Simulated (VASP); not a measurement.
# AgAu (Fm-3m) in VASP: a series of runs

AgAu is run at these levels: r2SCAN50, HF, PBE-based screened hybrid with 25 % exact exchange; tasks: single point.

Everything below comes from runs of VASP 6.6.1. Logs are shortened: lines on timing, memory, paths and dates and some standing lists are left out, and cuts for length are marked.

## 1. The cell of the first run

It takes space group Fm-3m (No. 225, cubic). The conventional cell has a = 5.168 Å, b = 5.168 Å, c = 5.168 Å, α = 90.00°, β = 90.00°, γ = 90.00°. Within 3.4 Å of Ag (site symmetry m-3m) lie 6 Au at 2.58 Å. Au (site symmetry m-3m) has 6 Ag at 2.58 Å within 3.4 Å.

## 2. Single point, r2SCAN50

POSCAR

```
AgAu
1.0
    0.0000000000      2.5837771300      2.5837771300
    2.5837771300      0.0000000000      2.5837771300
    2.5837771300      2.5837771300      0.0000000000
Ag Au
1 1
Direct
    0.5000000000      0.5000000000      0.5000000000
    0.0000000000      0.0000000000      0.0000000000
```

INCAR.step1

```
PREC = Accurate
ENCUT = 440
EDIFF = 1E-5
ISMEAR = -1
SIGMA = 0.05
LREAL = F
LASPH = T
NELM = 120
ALGO = Normal
ISIF = 2
LWAVE = T
LCHARG = F
NBANDS = 18
GGA = PE
GGA_COMPAT = F
```

INCAR.step2

```
PREC = Accurate
ENCUT = 440
EDIFF = 1E-6
ISMEAR = -1
SIGMA = 0.05
LREAL = F
LASPH = T
NELM = 120
ALGO = Normal
ISIF = 2
LWAVE = F
LCHARG = F
METAGGA = R2SCAN
LHFCALC = T
AEXX = 0.5
LMIXTAU = T
PRECFOCK = Normal
NBANDS = 18
ISTART = 1
GGA_COMPAT = F
```

KPOINTS

```
Automatic mesh
0
Gamma
  5 5 5
```

Potentials or basis: VASP PAW PBE potentials, release 64 (Ag, Au).

Run with:

```bash
cat potpaw_PBE.64/Ag/POTCAR potpaw_PBE.64/Au/POTCAR > POTCAR
cp INCAR.step1 INCAR
mpirun -np 1 vasp_std > vasp.out
cp INCAR.step2 INCAR
mpirun -np 1 vasp_std > vasp.out
```

OUTCAR:

```text
PREC = Accurate
   ENCUT = 440
   EDIFF = 1E-6
   ISMEAR = -1
   LREAL = F
   LASPH = T
   NELM = 120
   ISIF = 2
   METAGGA = R2SCAN
   LHFCALC = T
   AEXX = 0.5
   PRECFOCK = Normal
   ISTART = 1

 ion  position               nearest neighbor table
   1  0.500  0.500  0.500-   2 2.58   2 2.58   2 2.58   2 2.58   2 2.58   2 2.58
   2  0.000  0.000  0.000-   1 2.58   1 2.58   1 2.58   1 2.58   1 2.58   1 2.58

  LATTYP: Found a face centered cubic cell.
 ALAT       =     5.1675542600

  Lattice vectors:

 A1 = (   0.0000000000,   2.5837771300,   2.5837771300)
 A2 = (   2.5837771300,   0.0000000000,   2.5837771300)
 A3 = (   2.5837771300,   2.5837771300,   0.0000000000)

Analysis of symmetry for initial positions (statically):
=====================================================================
 Subroutine PRICEL returns:
 Original cell was already a primitive cell.

 Routine SETGRP: Setting up the symmetry group for a
 face centered cubic supercell.

 Subroutine GETGRP returns: Found 48 space group operations
 (whereof 48 operations were pure point group operations)
 out of a pool of 48 trial point group operations.

The static configuration has the point symmetry O_h .

Analysis of symmetry for dynamics (positions and initial velocities):
=====================================================================
 Subroutine PRICEL returns:
 Original cell was already a primitive cell.

 Routine SETGRP: Setting up the symmetry group for a
 face centered cubic supercell.

 Subroutine GETGRP returns: Found 48 space group operations
 (whereof 48 operations were pure point group operations)
 out of a pool of 48 trial point group operations.

The dynamic configuration has the point symmetry O_h .

 Subroutine INISYM returns: Found 48 space group operations
 (whereof 48 operations are pure point group operations),
 and found     1 'primitive' translations

----------------------------------------------------------------------------------------

                                     Primitive cell

  volume of cell :      34.4981

  direct lattice vectors                    reciprocal lattice vectors
     0.000000000  2.583777130  2.583777130    -0.193515143  0.193515143  0.193515143
     2.583777130  0.000000000  2.583777130     0.193515143 -0.193515143  0.193515143
     2.583777130  2.583777130  0.000000000     0.193515143  0.193515143 -0.193515143

  length of vectors
     3.654012659  3.654012659  3.654012659     0.335178059  0.335178059  0.335178059

  position of ions in fractional coordinates (direct lattice)
[... 72 lines left out ...]
   POTIM  = 0.5000    time-step for ionic-motion
   TEBEG  =    0.0;   TEEND  =   0.0 temperature during run
   PSTRESS=    0.0 pullay stress
   NELECT =      22.0000    total number of electrons
   NUPDOWN=      -1.0000    fix difference up-down
   EMIN   =  10.00;   EMAX   =-10.00  energy-range for DOS
   EFERMI =   0.00;   METHOD = LEGACY
   ISMEAR =    -1;   SIGMA  =   0.05  broadening in eV -4-tet -1-fermi 0-gaus
   EFERMI_NEDOS =   21; number of points for ismear=-14 and -15
   IALGO  =     38    algorithm
   IMIX   =      1    mixing-type and parameters
     AMIX     =   0.40;   BMIX     =  1.00
     AMIX_MAG =   1.60;   BMIX_MAG =  1.00
  volume/ion in A,a.u.               =      17.25       116.40
  Fermi-wavevector in a.u.,A,eV,Ry     =   1.409129  2.662867 27.016325  1.985644
  Thomas-Fermi vector in A             =   2.531216
   LORBIT       =      0    0 simple, 1 ext, 2 COOP (PROOUT), +10 PAW based schemes
   METAGGA = R2SCAN    functional components
   LHFCALC =     T    Hartree Fock is set to
   PRECFOCK=normal    Normal, Fast or Accurate (Low or Medium for compatibility)
   ENCUT4O =  -1.0   cutoff for four orbital integrals eV
   NKREDX  =     1    reduce k-point grid by
   NKREDY  =     1    reduce k-point grid by
   NKREDZ  =     1    reduce k-point grid by
   AEXX    =    0.5000 exact exchange contribution
   HFSCREEN=    0.0000 screening length (either q_TF or 0.3 A-1)
   HFSCREENC=   0.0000 screening length for correlation (either q_TF or 0.3 A-1)
   ENCUTFOCK=  -1.0 apply spherical cutoff to Coloumb kernel
   IVDW    =     0    specifies the selected vdW correction
   LEPSILON=     F    determine dielectric tensor
   LRPA    =     F    only Hartree local field effects (RPA)
 non-spin polarized calculation
  energy-cutoff  :      440.00
  volume of cell :       34.50
 maximum number of plane-waves:       739
 NGX is ok and might be reduce to    28
  NGX = 20; NGY = 20; NGZ = 20

 number of electron      22.0000004 magnetization

 Free energy of the ion-electron system (eV)
  ---------------------------------------------------
  ext. energy  EPLUGINS =         0.00000000
  ---------------------------------------------------
  free energy    TOTEN  =       -40.52479647 eV

  energy without entropy =      -40.52479615  energy(sigma->0) =      -40.52479631

 E-fermi :   8.2728     XC(G=0):  -7.1791

 val. band max:        7.5881591154   @ k =  -0.4000   0.4000   0.0000
 cond. band min:       8.9921882775   @ k =  -0.4000   0.2000   0.0000
 fundamental gap:      1.4040291621
 Fermi energy:         8.2728336437

 k-point     1 :       0.0000    0.0000    0.0000
  band No.  band energies     occupation
      1      -3.1194      2.00000
      2      -2.3764      2.00000
      3      -2.3764      2.00000
      4      -1.6378      2.00000
      5      -1.6378      2.00000
      6      -1.6378      2.00000
[... 187 lines left out ...]
      5       0.3983      2.00000
      6       0.4969      2.00000
[... 10 lines left out ...]
     17      25.5049      0.00000
     18      29.3272      0.00000

------------------------ aborting loop because EDIFF is reached ----------------------------------------

  FORCE on cell =-STRESS in cart. coord.  units (eV):
  Direction    XX          YY          ZZ          XY          YZ          ZX
  --------------------------------------------------------------------------------------
  -------------------------------------------------------------------------------------
  Total        4.5058126      4.5058126      4.5058126      0.0000000      0.0000000      0.0000000
  in kB      209.2611262    209.2611262    209.2611262      0.0000000      0.0000000      0.0000000
  external PRESSURE =     209.2611262 kB  Pullay stress =       0.0000000 kB

 VOLUME and BASIS-vectors are now :
 -----------------------------------------------------------------------------
  energy-cutoff  :      440.00
  volume of cell :       34.50
      direct lattice vectors                 reciprocal lattice vectors
     0.000000000  2.583777130  2.583777130    -0.193515143  0.193515143  0.193515143
     2.583777130  0.000000000  2.583777130     0.193515143 -0.193515143  0.193515143
     2.583777130  2.583777130  0.000000000     0.193515143  0.193515143 -0.193515143

 POSITION                                       TOTAL-FORCE (eV/Angst)
 -----------------------------------------------------------------------------------
      2.58378      2.58378      2.58378         0.000000      0.000000      0.000000
      0.00000      0.00000      0.00000        -0.000000     -0.000000     -0.000000
 -----------------------------------------------------------------------------------
    total drift:                                0.000000      0.000000     -0.000000

  FREE ENERGIE OF THE ION-ELECTRON SYSTEM (eV)
  ---------------------------------------------------
  free  energy   TOTEN  =       -40.5247964718 eV

  energy  without entropy=      -40.5247961456  energy(sigma->0) =      -40.52479631
```

OSZICAR.step1:

```text
N       E                     dE             d eps       ncg     rms          rms(c)
DAV:   1     0.117074749629E+03    0.11707E+03   -0.10411E+04   376   0.104E+03
DAV:   2    -0.356785173905E+01   -0.12064E+03   -0.11592E+03   382   0.251E+02
DAV:   3    -0.542168367721E+01   -0.18538E+01   -0.18488E+01   416   0.338E+01
DAV:   4    -0.542967640777E+01   -0.79927E-02   -0.79923E-02   400   0.221E+00
DAV:   5    -0.542976202042E+01   -0.85613E-04   -0.85614E-04   406   0.241E-01    0.119E+01
DAV:   6    -0.496762857780E+01    0.46213E+00   -0.99440E-01   380   0.108E+01    0.762E+00
DAV:   7    -0.493503276042E+01    0.32596E-01   -0.70731E-02   394   0.310E+00    0.359E+00
DAV:   8    -0.492812163597E+01    0.69111E-02   -0.99846E-03   378   0.188E+00    0.705E-01
DAV:   9    -0.492753411636E+01    0.58752E-03   -0.19515E-03   384   0.708E-01    0.496E-02
DAV:  10    -0.492754250066E+01   -0.83843E-05   -0.81964E-05   380   0.114E-01
   1 F= -.49275425E+01 E0= -.49179378E+01  d E =-.192093E-01
```

It took 35 min on 1 thread of Oxide Virtual Turin-like, shared host; peak memory 0.14 GiB.

Results:

```
Free energy            : -40.5248 eV
Pressure               : 20.9 GPa
Band gap on the k mesh : 1.40 eV (least direct gap 2.78 eV)
```

Caveat: the k points lie up to 0.42 Å⁻¹ apart; the PAW data sets were made with another functional, which shifts forces and pressure a little; spin-orbit coupling is left out, which moves the levels of the heavy elements; an odd mesh through Γ misses points on the zone boundary, where band edges can lie.

[end of part 1 of 2]

The gap in the log of VASP goes by the Fermi energy; the results here count the filled bands.